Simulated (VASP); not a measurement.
# Band gap of Bi2Te2Se at several levels of theory

Aim: the gap of Bi2Te2Se on one structure at many levels of theory. The starting structure is a cell with measured lattice constants from the literature and the atomic positions of a computed structure of the Materials Project. Cell and atoms stay as given. Meshes and data sets differ where the inputs say so.

Main program and level: VASP 6.6.1; Kohn-Sham DFT with plane waves and PAW; LDA, PBE, r2SCAN, TB-mBJ, LDA + spin-orbit coupling, r2SCAN + spin-orbit coupling and TB-mBJ + spin-orbit coupling.

## 1. The structure

Symmetry: R-3m, No. 166, trigonal system. The conventional cell has a = 4.307 Å, b = 4.307 Å, c = 29.995 Å, α = 90.00°, β = 90.00°, γ = 120.00°. Nearest to Bi lie 3 Te at 2.99 Å and 3 Se at 3.04 Å. Nearest to Te lie 3 Bi at 2.99 Å. Se has 6 Bi at 3.04 Å nearest. Farther neighbours and most contacts between anions are not listed.

Structure file:

```cif
data_structure
_symmetry_space_group_name_H-M 'P 1'
_symmetry_Int_Tables_number 1
_cell_length_a 10.3030
_cell_length_b 10.3030
_cell_length_c 10.3030
_cell_angle_alpha 24.128
_cell_angle_beta 24.128
_cell_angle_gamma 24.128
_cell_volume 160.60
loop_
_atom_site_label
_atom_site_type_symbol
_atom_site_fract_x
_atom_site_fract_y
_atom_site_fract_z
_atom_site_occupancy
Bi1 Bi 0.39172 0.39172 0.39172 1
Bi2 Bi 0.60828 0.60828 0.60828 1
Te3 Te 0.78040 0.78040 0.78040 1
Te4 Te 0.21960 0.21960 0.21960 1
Se5 Se 0.00000 0.00000 0.00000 1
```

## 2. Bands with LDA

LDA, the lowest rung, knows the local density alone.

INCAR

```
SYSTEM = Bi2Te2Se
PREC = Accurate
ENCUT = 350
EDIFF = 1E-06
NELM = 100
ISMEAR = 0
SIGMA = 0.03
LREAL = .FALSE.
ALGO = Normal
GGA = CA
NBANDS = 39
LORBIT = 11
LWAVE = .FALSE.
LCHARG = .FALSE.
KPAR = 4
```

POSCAR

```
Bi2Te2Se
1.0
    2.1533498687      1.2432371263      9.9984670000
   -2.1533498687      1.2432371263      9.9984670000
    0.0000000000     -2.4864742527      9.9984670000
Bi Te Se
2 2 1
Direct
    0.3917212400      0.3917212400      0.3917212400
    0.6082787600      0.6082787600      0.6082787600
    0.7804048700      0.7804048700      0.7804048700
    0.2195951300      0.2195951300      0.2195951300
    0.0000000000      0.0000000000      0.0000000000
```

KPOINTS

```
Automatic mesh
0
Gamma
6 6 6
0 0 0
```

KPOINTS_OPT

```
Line mode
8
Line-mode
Reciprocal
  0.00000000   0.00000000   0.00000000 GAMMA
  0.50000000   0.00000000   0.00000000 L

  0.50000000   0.00000000   0.00000000 L
  0.50000000   0.17697408  -0.17697408 B1

  0.82302592   0.50000000   0.17697408 B
  0.50000000   0.50000000   0.50000000 Z

  0.50000000   0.50000000   0.50000000 Z
  0.00000000   0.00000000   0.00000000 GAMMA

  0.00000000   0.00000000   0.00000000 GAMMA
  0.33848704   0.00000000  -0.33848704 X

  0.66151296   0.33848704   0.00000000 Q
  0.50000000   0.50000000   0.00000000 F

  0.50000000   0.50000000   0.00000000 F
  0.66151296   0.66151296   0.17697408 P1

  0.66151296   0.66151296   0.17697408 P1
  0.50000000   0.50000000   0.50000000 Z

  0.50000000   0.00000000   0.00000000 L
  0.82302592   0.33848704   0.33848704 P
```

PAW data sets: Bi_d, Te and Se (LDA family, release 64).

Run with:

```sh
$ mpirun -np 4 vasp_std
```

The program printed:

```text
[banner, memory and clock lines left out]
running    4 mpi-ranks, on    1 nodes
 distrk:  each k-point on    1 cores,    4 groups
 distr:  one band on    1 cores,    1 groups

 POSCAR found type information on POSCAR BiTeSe
 POSCAR found :  3 types and       5 ions
 LDA part: xc-table for (Slater(with rela. corr.)+CA(PZ))
 , standard interpolation
 POSCAR, INCAR and KPOINTS ok, starting setup
 FFT: planning ... GRIDC
 FFT: planning ... GRID_SOFT
 FFT: planning ... GRID
 WAVECAR not read
 entering main loop
       N       E                     dE             d eps       ncg     rms          rms(c)
DAV:   1     0.383653688254E+03    0.38365E+03   -0.17470E+04  2512   0.925E+02
DAV:   2     0.186118978053E+02   -0.36504E+03   -0.34445E+03  2657   0.279E+02
DAV:   3    -0.210586296750E+02   -0.39671E+02   -0.38658E+02  3186   0.109E+02
DAV:   4    -0.225767202847E+02   -0.15181E+01   -0.15130E+01  2935   0.237E+01
DAV:   5    -0.226472238241E+02   -0.70504E-01   -0.70499E-01  3544   0.465E+00    0.697E+00
DAV:   6    -0.222011711118E+02    0.44605E+00   -0.43247E-01  3249   0.430E+00    0.493E+00
DAV:   7    -0.221966170246E+02    0.45541E-02   -0.27761E-01  3215   0.173E+00    0.138E+00
DAV:   8    -0.221893329684E+02    0.72841E-02   -0.24321E-02  2957   0.988E-01    0.425E-01
DAV:   9    -0.221894780115E+02   -0.14504E-03   -0.64738E-03  2862   0.290E-01    0.847E-02
DAV:  10    -0.221894533537E+02    0.24658E-04   -0.32395E-04  3485   0.949E-02    0.494E-02
DAV:  11    -0.221894581884E+02   -0.48347E-05   -0.65866E-05  2870   0.323E-02    0.230E-02
DAV:  12    -0.221894596661E+02   -0.14777E-05   -0.11529E-05  3175   0.195E-02    0.412E-03
DAV:  13    -0.221894598666E+02   -0.20046E-06   -0.58915E-07  1783   0.408E-03
   1 F= -.22189460E+02 E0= -.22189412E+02  d E =-.961597E-04
 Start KPOINTS_OPT (optional k-point list driver)
k-point batch [1-32\72]
       N       E                     dE             ncg
DAV:   1     0.199329982917E+04   -0.18312E+05     2512
DAV:   2    -0.969965240064E+04   -0.11693E+05     2643
DAV:   3    -0.110107460603E+05   -0.13111E+04     3031
DAV:   4    -0.110619376636E+05   -0.51192E+02     2972
DAV:   5    -0.110641188215E+05   -0.21812E+01     3493
DAV:   6    -0.110641569779E+05   -0.38156E-01     3370
DAV:   7    -0.110641577506E+05   -0.77271E-03     3565
DAV:   8    -0.110641577631E+05   -0.12440E-04     3139
DAV:   9    -0.110641577634E+05   -0.33121E-06     1880
[...]
k-point batch [65-72\72]
       N       E                     dE             ncg
DAV:   1     0.236072840358E+05   -0.85368E+04      624
DAV:   2     0.206652463218E+05   -0.29420E+04      656
DAV:   3     0.203505922115E+05   -0.31465E+03      767
DAV:   4     0.203390718461E+05   -0.11520E+02      744
DAV:   5     0.203385107992E+05   -0.56105E+00      922
DAV:   6     0.203385031383E+05   -0.76609E-02      824
DAV:   7     0.203385029483E+05   -0.19002E-03      938
DAV:   8     0.203385029455E+05   -0.28090E-05      689
DAV:   9     0.203385029453E+05   -0.13832E-06      482
```

Wall time 5.7 min (4 MPI ranks of AMD EPYC 7R43, shared host); peak memory 2.1 GiB; 23 min of CPU time.

The logs omit lines about the potential files and the build; timing stands in the text.

OUTCAR, selected parts (step 2):

```text
ion  position               nearest neighbor table
   1  0.392  0.392  0.392-   3 2.99   3 2.99   3 2.99   5 3.04   5 3.04   5 3.04
   2  0.608  0.608  0.608-   4 2.99   4 2.99   4 2.99   5 3.04   5 3.04   5 3.04
   3  0.780  0.780  0.780-   1 2.99   1 2.99   1 2.99
   4  0.220  0.220  0.220-   2 2.99   2 2.99   2 2.99
   5  0.000  0.000  0.000-   2 3.04   1 3.04   2 3.04   2 3.04   1 3.04   1 3.04

  LATTYP: Found a trigonal (rhomboedric) cell.
 ALAT       =    10.3030042492
 COS(alpha) =     0.9126362165

 Subroutine GETGRP returns: Found 12 space group operations
 (whereof 12 operations were pure point group operations)

The static configuration has the point symmetry D_3d.

 Found     32 irreducible k-points:

   k-points           NKPTS =     32   k-points in BZ     NKDIM =     32   number of bands    NBANDS=     39

   dimension x,y,z NGX =    64 NGY =   64 NGZ =   64
   dimension x,y,z NGXF=   128 NGYF=  128 NGZF=  128

   ENCUT  =  350.0 eV  25.72 Ry    5.07 a.u.  15.72 15.72 15.72*2*pi/ulx,y,z

   NELECT =      48.0000    total number of electrons

 k-points in reciprocal lattice and weights: Automatic mesh
   0.00000000  0.00000000  0.00000000       0.005
   0.16666667  0.00000000 -0.00000000       0.028
   0.33333333 -0.00000000  0.00000000       0.028
   0.50000000  0.00000000 -0.00000000       0.014
   0.16666667  0.16666667 -0.00000000       0.028
   0.33333333  0.16666667 -0.00000000       0.056
   0.50000000  0.16666667 -0.00000000       0.056
  -0.33333333  0.16666667  0.00000000       0.056
  -0.16666667  0.16666667  0.00000000       0.028
[...]
-0.33333333  0.50000000  0.33333333       0.028
   0.50000000  0.50000000  0.50000000       0.005

 average (electrostatic) potential at core
       1-105.6068       2-105.6068       3 -89.3724       4 -89.3724       5 -58.5911

 E-fermi :   5.4250

 k-point     1 :       0.0000    0.0000    0.0000
  band No.  band energies     occupation
    ...
     20       4.0219      2.00000
     21       4.0219      2.00000
     22       4.5177      2.00000
     23       4.5177      2.00000
     24       5.4040      1.67703
     25       5.4459      0.32297
     26       6.5319      0.00000
     27       6.5319      0.00000
     28       7.3740      0.00000
     29       7.9723      0.00000
    ...

 k-point     2 :       0.1667    0.0000   -0.0000
  band No.  band energies     occupation
    ...
     20       3.7920      2.00000
     21       4.2994      2.00000
     22       4.4095      2.00000
     23       4.5376      2.00000
     24       4.8560      2.00000
     25       6.5958      0.00000
     26       7.2249      0.00000
     27       7.2661      0.00000
     28       7.6245      0.00000
     29       8.1272      0.00000
    ...

 k-point     3 :       0.3333   -0.0000    0.0000
  band No.  band energies     occupation
    ...
     20       3.1074      2.00000
     21       3.1422      2.00000
     22       4.3410      2.00000
     23       4.4599      2.00000
     24       4.8939      2.00000
     25       6.4519      0.00000
     26       7.4568      0.00000
     27       7.9476      0.00000
     28       8.3236      0.00000
     29       9.0339      0.00000
    ...

  Total        0.0034727      0.0034727      1.3505400      0.0000000     -0.0000000      0.0000000
  in kB        0.0346435      0.0346435     13.4730153      0.0000000     -0.0000000      0.0000000
  external PRESSURE =       4.5141008 kB  Pullay stress =       0.0000000 kB

  energy-cutoff  :      350.00
  volume of cell :      160.60
      direct lattice vectors                 reciprocal lattice vectors
     2.153349869  1.243237126  9.998467000     0.232196359  0.134058631  0.033338444
    -2.153349869  1.243237126  9.998467000    -0.232196359  0.134058631  0.033338444
     0.000000000 -2.486474253  9.998467000     0.000000000 -0.268117261  0.033338444

 POSITION                                       TOTAL-FORCE (eV/Angst)
 -----------------------------------------------------------------------------------
      0.00000     -0.00000     11.74984         0.000000      0.000000     -0.298374
      0.00000     -0.00000     18.24557         0.000000     -0.000000      0.298374
      0.00000     -0.00000     23.40856         0.000000     -0.000000      0.628907
      0.00000     -0.00000      6.58684         0.000000      0.000000     -0.628907
      0.00000      0.00000      0.00000         0.000000      0.000000      0.000000
 -----------------------------------------------------------------------------------
    total drift:                                0.000000      0.000000     -0.000000

  FREE ENERGIE OF THE ION-ELECTRON SYSTEM (eV)
  ---------------------------------------------------
  free  energy   TOTEN  =       -22.1894598666 eV

  energy  without entropy=      -22.1893637069  energy(sigma->0) =      -22.18941179

 total charge
# of ion       s       p       d       tot
------------------------------------------
    1        1.608   1.152   9.956  12.717
    2        1.608   1.152   9.956  12.717
    3        1.405   1.950   0.026   3.381
    4        1.405   1.950   0.026   3.381
    5        1.483   2.313   0.025   3.822
--------------------------------------------------
tot          7.510   8.518  19.988  36.017

[... 3 further parts left out ...]
```

Spin-orbit coupling is off here; with elements this heavy it can split and shift levels by tenths of an eV, and by up to about 1 eV where a band edge is a 6p state.

LDA gives a direct gap of 0.042 eV. Read at the sampled points alone, a gap this small can hide bands that cross between them, as inverted bands do.

## 3. Bands with PBE

PBE, the usual starting point, adds the gradient of the density.

INCAR, as its differences from that of step 2:

```diff
@@ -9,3 +9,3 @@
 ALGO = Normal
-GGA = CA
+GGA = PE
 NBANDS = 39
```

POSCAR is that of step 2.

KPOINTS is that of step 2.

KPOINTS_OPT is that of step 2.

The projector-augmented-wave data sets are Bi_d, Te and Se (PBE family, release 64).

Run with:

```sh
$ mpirun -np 4 vasp_std
```

The program printed:

```text
[banner, memory and clock lines left out]
running    4 mpi-ranks, on    1 nodes
[...]
LDA part: xc-table for (Slater+PW92), standard interpolation
 POSCAR, INCAR and KPOINTS ok, starting setup
[...]
entering main loop
       N       E                     dE             d eps       ncg     rms          rms(c)
DAV:   1     0.384950362933E+03    0.38495E+03   -0.17552E+04  2512   0.929E+02
DAV:   2     0.217021513628E+02   -0.36325E+03   -0.34269E+03  2641   0.279E+02
DAV:   3    -0.177485585685E+02   -0.39451E+02   -0.38447E+02  3149   0.109E+02
DAV:   4    -0.192349828921E+02   -0.14864E+01   -0.14813E+01  2942   0.234E+01
[...]
DAV:  11    -0.188750484786E+02   -0.33487E-04   -0.86316E-05  2854   0.395E-02    0.221E-02
DAV:  12    -0.188750638039E+02   -0.15325E-04   -0.24805E-05  2835   0.275E-02    0.871E-03
DAV:  13    -0.188750645062E+02   -0.70230E-06   -0.14504E-06  2559   0.610E-03
   1 F= -.18875065E+02 E0= -.18875064E+02  d E =-.721057E-06
 Start KPOINTS_OPT (optional k-point list driver)
k-point batch [1-32\72]
       N       E                     dE             ncg
DAV:   1     0.215539590895E+04   -0.18150E+05     2512
DAV:   2    -0.948269568222E+04   -0.11638E+05     2650
DAV:   3    -0.107858410546E+05   -0.13031E+04     3024
DAV:   4    -0.108353950393E+05   -0.49554E+02     2948
DAV:   5    -0.108375983349E+05   -0.22033E+01     3550
DAV:   6    -0.108376330608E+05   -0.34726E-01     3315
DAV:   7    -0.108376338472E+05   -0.78646E-03     3601
DAV:   8    -0.108376338583E+05   -0.11085E-04     3019
DAV:   9    -0.108376338587E+05   -0.38969E-06     1837
[...]
k-point batch [65-72\72]
       N       E                     dE             ncg
DAV:   1     0.236502551671E+05   -0.84939E+04      624
DAV:   2     0.207172328011E+05   -0.29330E+04      664
DAV:   3     0.204069061924E+05   -0.31033E+03      767
DAV:   4     0.203958460065E+05   -0.11060E+02      744
DAV:   5     0.203953116958E+05   -0.53431E+00      907
DAV:   6     0.203953037720E+05   -0.79238E-02      809
DAV:   7     0.203953035821E+05   -0.18991E-03      931
DAV:   8     0.203953035792E+05   -0.28956E-05      690
DAV:   9     0.203953035791E+05   -0.13477E-06      475
```

Elapsed: 5.8 min, on 4 MPI ranks; peak memory 2.3 GiB; 23 min of CPU time.

From OUTCAR (step 3):

```text
  Total        3.8500883      3.8500883      5.1987680      0.0000000     -0.0000000      0.0000000
  in kB       38.4085606     38.4085606     51.8630178      0.0000000     -0.0000000      0.0000000
  external PRESSURE =      42.8933797 kB  Pullay stress =       0.0000000 kB

 POSITION                                       TOTAL-FORCE (eV/Angst)
 -----------------------------------------------------------------------------------
      0.00000     -0.00000     11.74984         0.000000      0.000000     -0.325364
      0.00000     -0.00000     18.24557         0.000000     -0.000000      0.325364
      0.00000     -0.00000     23.40856         0.000000     -0.000000      0.887600
      0.00000     -0.00000      6.58684         0.000000      0.000000     -0.887600
      0.00000      0.00000      0.00000         0.000000     -0.000000     -0.000000
 -----------------------------------------------------------------------------------
    total drift:                                0.000000      0.000000     -0.000000

  FREE ENERGIE OF THE ION-ELECTRON SYSTEM (eV)
  ---------------------------------------------------
  free  energy   TOTEN  =       -18.8750645062 eV

  energy  without entropy=      -18.8750637852  energy(sigma->0) =      -18.87506415

[... 2 parts as in an earlier step ...]

[... 1 further part left out ...]
[key lines of the parts left out:]
E-fermi :   5.6408
```

PBE gives a direct gap of 0.139 eV. Read at the sampled points alone, a gap this small can hide bands that cross between them, as inverted bands do. The least gap is +0.097 eV from that of LDA.

## 4. Bands with r2SCAN

r2SCAN adds the kinetic-energy density, costs more than a GGA and is run with LASPH.

INCAR, as its differences from that of step 3:

```diff
@@ -9,3 +9,4 @@
 ALGO = Normal
-GGA = PE
+METAGGA = R2SCAN
+LASPH = .TRUE.
 NBANDS = 39
```

POSCAR is that of step 3.

KPOINTS is that of step 3.

KPOINTS_OPT is that of step 3.

Run with:

```sh
$ mpirun -np 4 vasp_std
```

The program printed:

```text
[banner, memory and clock lines left out]
running    4 mpi-ranks, on    1 nodes
[...]
|                                                                             |
|               ----> ADVICE to this user running VASP <----                  |
|                                                                             |
|     You enforced a specific xc type in the INCAR file but a different       |
|     [... a line on the potential file left out ...]
|     I HOPE YOU KNOW WHAT YOU ARE DOING!                                     |
|                                                                             |

 LDA part: xc-table for (None), standard interpolation
 POSCAR, INCAR and KPOINTS ok, starting setup
[...]
entering main loop
       N       E                     dE             d eps       ncg     rms          rms(c)
DAV:   1     0.222710915645E+03    0.22271E+03   -0.17968E+04  2512   0.952E+02
DAV:   2    -0.151738342581E+03   -0.37445E+03   -0.35342E+03  2641   0.287E+02
DAV:   3    -0.192284738482E+03   -0.40546E+02   -0.39498E+02  3141   0.112E+02
DAV:   4    -0.193857048491E+03   -0.15723E+01   -0.15670E+01  3014   0.243E+01
[...]
DAV:  13    -0.183692114083E+03   -0.50752E-05   -0.21865E-05  3248   0.379E-02    0.677E-03
DAV:  14    -0.183692112126E+03    0.19569E-05   -0.22733E-06  2095   0.127E-02    0.168E-03
DAV:  15    -0.183692111736E+03    0.39007E-06   -0.33660E-07  1668   0.363E-03
   1 F= -.18369211E+03 E0= -.18369211E+03  d E =-.897535E-19
 Start KPOINTS_OPT (optional k-point list driver)
k-point batch [1-32\72]
       N       E                     dE             ncg
DAV:   1     0.174716523499E+04   -0.18559E+05     2512
DAV:   2    -0.103374262494E+05   -0.12085E+05     2660
DAV:   3    -0.116855209423E+05   -0.13481E+04     3007
DAV:   4    -0.117369212414E+05   -0.51400E+02     2979
DAV:   5    -0.117392625519E+05   -0.23413E+01     3536
DAV:   6    -0.117393003565E+05   -0.37805E-01     3384
DAV:   7    -0.117393012499E+05   -0.89342E-03     3596
DAV:   8    -0.117393012647E+05   -0.14755E-04     3192
DAV:   9    -0.117393012651E+05   -0.37641E-06     1859
k-point batch [33-64\72]
       N       E                     dE             ncg
DAV:   1     0.143228832835E+04   -0.26473E+05     2496
```

Run time: 21 min. Hardware: 4 MPI ranks.

The run was stopped at its time limit.

[end of part 1 of 2]

[Lines on the potential files, build, host, timing and source positions are cut from VASP's logs without a mark.]

[Logs are printed without paths, hosts, clocks, repeated set-up lines and the standing remarks that a program may print on its own settings, such as how far it seeks lower states.]

[Hosts, paths, dates, database ids (printed as entryN), source tags and the programs' standing remarks are cut or masked in the printed files.]
